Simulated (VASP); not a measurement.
# NiTe2 under strain, part 3 of 5

Aim: follow the pressure of NiTe2 through compression, expansion and shear. All runs use r2SCAN. Left out of this account: 1 further run (fields: a reference on another mesh). The start is a cell from a database of measured crystal structures.

VASP 6.6.1; r2SCAN, spin-polarised from a ferromagnetic start (one magnetic atom a cell); plane waves and PAW (Ni, Te).

Still holding for the runs below: The k-mesh is coarse for a metal. Spin-orbit coupling is off here; with elements this heavy it splits and shifts levels by tenths of an eV or more.

So far, pressure (GPa): step 2 (bands, cell as listed) -0.834; step 3 (cell volume +4.0 %) -3.64.

The database entry behind the starting cell is an old determination (1938), so it need not match the best structure at ambient conditions.

**4. Bands, volume times 1.08**

The cell is expanded evenly, with fractional positions held.

INCAR reads:

```
SYSTEM = NiTe2
PREC = Accurate
ENCUT = 400
EDIFF = 1E-06
NELM = 100
ISMEAR = -1
SIGMA = 0.05
LREAL = .FALSE.
ALGO = Normal
METAGGA = R2SCAN
LASPH = .TRUE.
NBANDS = 26
ISPIN = 2
MAGMOM = 1 0 0
LMAXMIX = 4
LORBIT = 11
LWAVE = .FALSE.
LCHARG = .FALSE.
KPAR = 4
```

POSCAR reads:

```
NiTe2
1.0
    3.9695381626      0.0000000000      0.0000000000
   -1.9847690813      3.4377208901      0.0000000000
    0.0000000000      0.0000000000      5.4459313950
Ni Te
1 2
Direct
    0.0000000000      0.0000000000      0.0000000000
    0.3333333333      0.6666666667      0.2500000000
    0.6666666667      0.3333333333      0.7500000000
```

KPOINTS reads:

```
Automatic mesh
0
Gamma
9 9 6
0 0 0
```

KPOINTS_OPT reads:

```
Line mode
16
Line-mode
Reciprocal
  0.00000000   0.00000000   0.00000000 GAMMA
  0.50000000   0.00000000   0.00000000 M

  0.50000000   0.00000000   0.00000000 M
  0.33333333   0.33333333   0.00000000 K

  0.33333333   0.33333333   0.00000000 K
  0.00000000   0.00000000   0.00000000 GAMMA

  0.00000000   0.00000000   0.00000000 GAMMA
  0.00000000   0.00000000   0.50000000 A

  0.00000000   0.00000000   0.50000000 A
  0.50000000   0.00000000   0.50000000 L

  0.50000000   0.00000000   0.50000000 L
  0.33333333   0.33333333   0.50000000 H

  0.33333333   0.33333333   0.50000000 H
  0.00000000   0.00000000   0.50000000 A

  0.50000000   0.00000000   0.50000000 L
  0.50000000   0.00000000   0.00000000 M

  0.33333333   0.33333333   0.00000000 K
  0.33333333   0.33333333   0.50000000 H
```

The projector-augmented-wave data sets are Ni and Te (PBE family, release 64).

The run is started by

```
mpirun -np 4 vasp_std
```

Output:

```text
[... set-up lines as in an earlier step ...]
 entering main loop
       N       E                     dE             d eps       ncg     rms          rms(c)
DAV:   1     0.515419629713E+02    0.51542E+02   -0.70351E+03  6480   0.619E+02
DAV:   2    -0.596720236207E+02   -0.11121E+03   -0.10282E+03  7178   0.162E+02
DAV:   3    -0.674389150042E+02   -0.77669E+01   -0.76366E+01  8016   0.481E+01
DAV:   4    -0.675954533474E+02   -0.15654E+00   -0.15639E+00  7820   0.685E+00
DAV:   5    -0.676006803099E+02   -0.52270E-02   -0.52265E-02  8496   0.131E+00    0.136E+01
DAV:   6    -0.699161861566E+02   -0.23155E+01   -0.34499E+01  7758   0.863E+01    0.249E+01
DAV:   7    -0.637046014857E+02    0.62116E+01   -0.60901E+00  8134   0.421E+01    0.747E+00
DAV:   8    -0.633971778049E+02    0.30742E+00   -0.24795E+00  8220   0.233E+01    0.438E+00
DAV:   9    -0.633434409251E+02    0.53737E-01   -0.38012E-01  8612   0.649E+00    0.137E+00
DAV:  10    -0.633462731287E+02   -0.28322E-02   -0.36147E-02  9834   0.180E+00    0.590E-01
DAV:  11    -0.633477242560E+02   -0.14511E-02   -0.36432E-03  7982   0.357E-01    0.322E-01
DAV:  12    -0.633476624115E+02    0.61844E-04   -0.19740E-04  8190   0.112E-01    0.169E-01
DAV:  13    -0.633475156654E+02    0.14675E-03   -0.16773E-04  8278   0.164E-01    0.765E-02
DAV:  14    -0.633474814381E+02    0.34227E-04   -0.10391E-04  8960   0.116E-01    0.144E-02
DAV:  15    -0.633474864544E+02   -0.50163E-05   -0.19536E-05  9736   0.293E-02    0.699E-03
DAV:  16    -0.633474875620E+02   -0.11076E-05   -0.60026E-07  4004   0.546E-03    0.436E-03
DAV:  17    -0.633474879198E+02   -0.35775E-06   -0.14003E-07  3606   0.337E-03
   1 F= -.63347488E+02 E0= -.63339778E+02  d E =-.154193E-01  mag=     0.1111
 Start KPOINTS_OPT (optional k-point list driver)
k-point batch [1-62\144]
       N       E                     dE             ncg
DAV:   1     0.111684928547E+05   -0.10379E+05     6448
DAV:   2     0.416826596764E+04   -0.70002E+04     7168
DAV:   3     0.365791982440E+04   -0.51035E+03     7868
DAV:   4     0.364736214967E+04   -0.10558E+02     8010
DAV:   5     0.364701661240E+04   -0.34554E+00     8392
DAV:   6     0.364699924816E+04   -0.17364E-01     8780
DAV:   7     0.364699875517E+04   -0.49299E-03     8664
DAV:   8     0.364699874520E+04   -0.99718E-05     6148
DAV:   9     0.364699874491E+04   -0.28995E-06     5144
[...]
k-point batch [125-144\144]
       N       E                     dE             ncg
DAV:   1     0.275233437459E+05   -0.98114E+04     2088
DAV:   2     0.252818012769E+05   -0.22415E+04     2400
DAV:   3     0.251254953085E+05   -0.15631E+03     2558
DAV:   4     0.251222872610E+05   -0.32080E+01     2572
DAV:   5     0.251221765432E+05   -0.11072E+00     2744
DAV:   6     0.251221711082E+05   -0.54350E-02     2828
DAV:   7     0.251221709034E+05   -0.20484E-03     2930
DAV:   8     0.251221708994E+05   -0.39662E-05     2194
DAV:   9     0.251221708993E+05   -0.59466E-07     2016
```

The job ended after 7.2 min (4 MPI ranks of AMD EPYC 7R43, shared host; peak memory 1.3 GiB; 27 min of CPU time).

OUTCAR, selected parts (step 4):

```text
  LATTYP: Found a hexagonal cell.
 ALAT       =     3.9695381626
 C/A-ratio  =     1.3719307315

The static configuration has the point symmetry D_3d.

 Found     62 irreducible k-points:

   ENCUT  =  400.0 eV  29.40 Ry    5.42 a.u.   6.47  6.47  8.88*2*pi/ulx,y,z

   NELECT =      22.0000    total number of electrons

 E-fermi :   6.8544

 spin component 1
 k-point     1 :       0.0000    0.0000    0.0000
  band No.  band energies     occupation
    ...
      4       3.3928      1.00000
      5       3.3929      1.00000
      6       4.6938      1.00000
      7       4.6938      1.00000
      8       5.0965      1.00000
      9       7.0201      0.03507
     10       7.0201      0.03507
     11       7.5944      0.00000
     12       7.5945      0.00000
     13       8.9175      0.00000
    ...

 k-point     2 :       0.1111   -0.0000    0.0000
  band No.  band energies     occupation
    ...
      6       4.6085      1.00000
      7       4.6456      1.00000
      8       5.0381      1.00000
      9       6.0150      1.00000
     10       6.4569      0.99965
     11       7.3350      0.00007
     12       8.0190      0.00000
     13       8.8019      0.00000
     14      11.6949      0.00000
     15      12.6084      0.00000
    ...

 k-point     3 :       0.2222   -0.0000    0.0000
  band No.  band energies     occupation
    ...
      7       4.5174      1.00000
      8       4.8365      1.00000
      9       5.2648      1.00000
     10       5.7278      1.00000
     11       6.4362      0.99977
     12       8.3164      0.00000
     13       8.3801      0.00000
     14      11.3655      0.00000
     15      13.5222      0.00000
     16      13.9597      0.00000
    ...

 k-point     4 :       0.3333    0.0000    0.0000
  band No.  band energies     occupation
    ...
      7       4.3402      1.00000
      8       4.6386      1.00000
      9       5.0689      1.00000
     10       5.1563      1.00000
     11       5.5420      1.00000
     12       7.5122      0.00000
     13       8.5279      0.00000
     14      10.7362      0.00000
     15      13.3106      0.00000
     16      13.4068      0.00000
    ...

  Total       -2.8273236     -2.8273236     -2.4547213      0.0000000      0.0000000      0.0000000
  in kB      -60.9541591    -60.9541591    -52.9212399      0.0000000      0.0000000      0.0000000
  external PRESSURE =     -58.2765194 kB  Pullay stress =       0.0000000 kB

  energy-cutoff  :      400.00
  volume of cell :       74.32
      direct lattice vectors                 reciprocal lattice vectors
     3.969538163  0.000000000  0.000000000     0.251918475  0.145445199  0.000000000
    -1.984769081  3.437720890  0.000000000     0.000000000  0.290890399  0.000000000
     0.000000000  0.000000000  5.445931395     0.000000000  0.000000000  0.183623319

 POSITION                                       TOTAL-FORCE (eV/Angst)
 -----------------------------------------------------------------------------------
      0.00000      0.00000      0.00000         0.000000     -0.000000      0.000000
     -0.00000      2.29181      1.36148         0.000000      0.000000     -0.686018
      1.98477      1.14591      4.08445        -0.000000     -0.000000      0.686018
 -----------------------------------------------------------------------------------
    total drift:                               -0.000000     -0.000000     -0.000000

  FREE ENERGIE OF THE ION-ELECTRON SYSTEM (eV)
  ---------------------------------------------------
  free  energy   TOTEN  =       -63.3474879198 eV

  energy  without entropy=      -63.3320686564  energy(sigma->0) =      -63.33977829

 total charge
# of ion       s       p       d       tot
------------------------------------------
    1        0.408   0.436   8.341   9.185
    2        1.406   1.876   0.047   3.329
    3        1.406   1.876   0.047   3.329
--------------------------------------------------
tot          3.219   4.189   8.435  15.843

 magnetization (x)
# of ion       s       p       d       tot
------------------------------------------
    1        0.000  -0.001   0.129   0.128
    2        0.002  -0.009   0.000  -0.008
    3        0.002  -0.009   0.000  -0.008
--------------------------------------------------
tot          0.004  -0.020   0.129   0.113

[... 4 parts as in an earlier step ...]

[... 10 further parts left out ...]
```

The cell holds one magnetic atom, so no antiferromagnetic order fits into it.

This step gave:

| Quantity | Value |
| --- | --- |
| SCF cycles | 17 |
| free energy (TOTEN) | -63.3475 eV |
| energy at zero smearing | -63.3398 eV |
| Fermi energy | 6.854 eV |
| pressure | -5.828 GPa |
| moment of the cell, from the last line of the log | 0.1111 μB |

Spin moment in the PAW sphere by atom:

```tsv
atom	spin moment in the PAW sphere (μB)
Ni1	0.128
Te2	-0.008
Te3	-0.008
```

Spin up. The electronic bands at the labelled points (eV, zero at the Fermi level; # counts the bands kept):

```tsv
point	#6	#7	#8	#9	#10	#11	#12	#13
Γ	-1.76	0.17	0.17	0.74	0.74	2.06	4.12	5.47
0.47 of the way	-2.04	-1.62	-1.19	-0.52	1.39	1.55	4.43	6.74
M	-2.78	-2.04	-1.99	-1.81	-0.05	1.72	3.57	6.10
0.53 of the way	-2.35	-2.03	-1.91	-1.34	-0.25	0.47	3.87	5.43
K	-2.09	-1.97	-1.51	-1.51	-0.46	-0.46	3.42	7.58
0.53 of the way	-2.04	-1.75	-1.66	0.25	0.50	1.36	4.86	5.98
Γ	-1.76	0.17	0.17	0.74	0.74	2.06	4.12	5.47
0.47 of the way	-1.75	-0.13	-0.13	0.87	1.09	1.09	4.43	5.90
A	-1.75	-0.96	-0.37	-0.37	1.39	1.39	5.06	5.71
0.47 of the way	-1.97	-1.09	-0.83	-0.66	0.43	0.65	4.31	5.81
L	-2.04	-1.98	-1.97	-0.45	0.32	0.93	4.43	5.39
0.53 of the way	-2.16	-2.03	-1.79	-1.63	1.36	1.63	5.43	6.56
H	-2.45	-2.05	-1.82	-1.82	1.84	1.84	6.93	7.03
0.47 of the way	-2.00	-1.47	-1.37	-1.17	0.53	1.16	5.25	6.27
A	-1.75	-0.96	-0.37	-0.37	1.39	1.39	5.06	5.71
jump to L	-2.04	-1.98	-1.97	-0.45	0.32	0.93	4.43	5.39
0.53 of the way	-2.21	-2.04	-1.99	-1.45	0.71	1.07	3.64	4.84
M	-2.78	-2.04	-1.99	-1.81	-0.05	1.72	3.57	6.10
jump to K	-2.09	-1.97	-1.51	-1.51	-0.46	-0.46	3.42	7.58
0.53 of the way	-2.60	-2.05	-1.73	-1.73	0.76	0.76	4.92	7.84
H	-2.45	-2.05	-1.82	-1.82	1.84	1.84	6.93	7.03
```

Of the projections kept (Ni, Te), the largest for each band there; the rest of the weight can lie on other orbitals:

```tsv
point	#6	#7	#8	#9	#10	#11	#12	#13
Γ	Ni 0.97	Te 0.87	Te 0.87	Ni 0.50	Ni 0.50	Te 0.98	Te 0.73	Ni 0.56
M	Te 0.85	Ni 1.00	Ni 0.99	Ni 0.90	Ni 0.67	Te 0.63	Ni 0.61	Te 0.62
K	Ni 0.99	Te 0.80	Ni 0.82	Ni 0.82	Ni 0.75	Ni 0.75	Ni 0.61	Te 0.74
Γ	Ni 0.97	Te 0.87	Te 0.87	Ni 0.50	Ni 0.50	Te 0.98	Te 0.73	Ni 0.56
A	Te 0.96	Ni 0.65	Te 0.91	Te 0.91	Te 0.55	Te 0.55	Te 0.58	Ni 0.54
L	Ni 0.97	Te 0.81	Ni 0.99	Te 0.88	Ni 0.54	Ni 0.53	Te 0.51	Te 0.92
```

Spin down. The electronic bands at the labelled points (eV, zero at the Fermi level; # counts the bands kept):

```tsv
point	#6	#7	#8	#9	#10	#11	#12	#13
Γ	-1.69	0.15	0.15	0.87	0.87	2.03	4.12	5.49
0.47 of the way	-1.96	-1.55	-1.14	-0.42	1.44	1.64	4.45	6.74
M	-2.76	-1.96	-1.91	-1.67	0.11	1.83	3.59	6.11
0.53 of the way	-2.29	-1.94	-1.82	-1.27	-0.07	0.61	3.89	5.44
K	-2.02	-1.99	-1.46	-1.46	-0.23	-0.23	3.43	7.59
0.53 of the way	-1.97	-1.69	-1.59	0.26	0.65	1.44	4.87	5.98
Γ	-1.69	0.15	0.15	0.87	0.87	2.03	4.12	5.49
0.47 of the way	-1.69	-0.13	-0.13	0.85	1.21	1.21	4.43	5.91
A	-1.76	-0.93	-0.38	-0.38	1.52	1.52	5.05	5.70
0.47 of the way	-1.89	-0.94	-0.82	-0.67	0.52	0.79	4.33	5.82
L	-1.96	-1.90	-1.89	-0.47	0.47	1.05	4.45	5.40
0.53 of the way	-2.02	-1.93	-1.72	-1.54	1.43	1.72	5.44	6.56
H	-2.21	-1.98	-1.74	-1.74	1.92	1.92	6.96	7.04
0.47 of the way	-1.92	-1.39	-1.26	-1.08	0.62	1.24	5.27	6.27
A	-1.76	-0.93	-0.38	-0.38	1.52	1.52	5.05	5.70
jump to L	-1.96	-1.90	-1.89	-0.47	0.47	1.05	4.45	5.40
0.53 of the way	-2.15	-1.95	-1.90	-1.33	0.81	1.19	3.66	4.85
M	-2.76	-1.96	-1.91	-1.67	0.11	1.83	3.59	6.11
jump to K	-2.02	-1.99	-1.46	-1.46	-0.23	-0.23	3.43	7.59
0.53 of the way	-2.42	-1.98	-1.64	-1.64	0.87	0.87	4.94	7.86
H	-2.21	-1.98	-1.74	-1.74	1.92	1.92	6.96	7.04
```

Of the projections kept (Ni, Te), the largest for each band there; the rest of the weight can lie on other orbitals:

```tsv
point	#6	#7	#8	#9	#10	#11	#12	#13
Γ	Ni 0.97	Te 0.87	Te 0.87	Ni 0.53	Ni 0.53	Te 0.98	Te 0.73	Ni 0.56
M	Ni 0.81	Ni 1.00	Ni 0.99	Ni 0.88	Ni 0.71	Te 0.60	Ni 0.61	Te 0.62
K	Ni 0.99	Te 0.80	Ni 0.83	Ni 0.83	Ni 0.78	Ni 0.78	Ni 0.61	Te 0.74
Γ	Ni 0.97	Te 0.87	Te 0.87	Ni 0.53	Ni 0.53	Te 0.98	Te 0.73	Ni 0.56
A	Te 0.96	Ni 0.67	Te 0.91	Te 0.91	Te 0.52	Te 0.52	Te 0.58	Ni 0.53
L	Ni 1.00	Ni 0.99	Ni 0.96	Te 0.88	Ni 0.58	Ni 0.56	Te 0.51	Te 0.92
```

Force by atom:

```tsv
atom	x (eV/Å)	y (eV/Å)	z (eV/Å)	size
Ni1	0.000	0.000	0.000	0.000
Te2	0.000	0.000	-0.686	0.686
Te3	0.000	0.000	0.686	0.686
```

 The pressure is -5.83 GPa.

[end of part 3 of 5]

[Lines on the potential files, build, host, timing and source positions are cut from VASP's logs without a mark.]

[Logs are printed without paths, hosts, clocks, repeated set-up lines and the standing remarks that a program may print on its own settings, such as how far it seeks lower states.]

[Hosts, paths, dates, database ids (printed as entryN), source tags and the programs' standing remarks are cut or masked in the printed files.]

[A measured line is paired with the nearest computed mode of its activity, which favours agreement.]

[In band tables of VASP the shares of atoms and orbitals are scaled to a sum of 1 inside the atoms' spheres.]
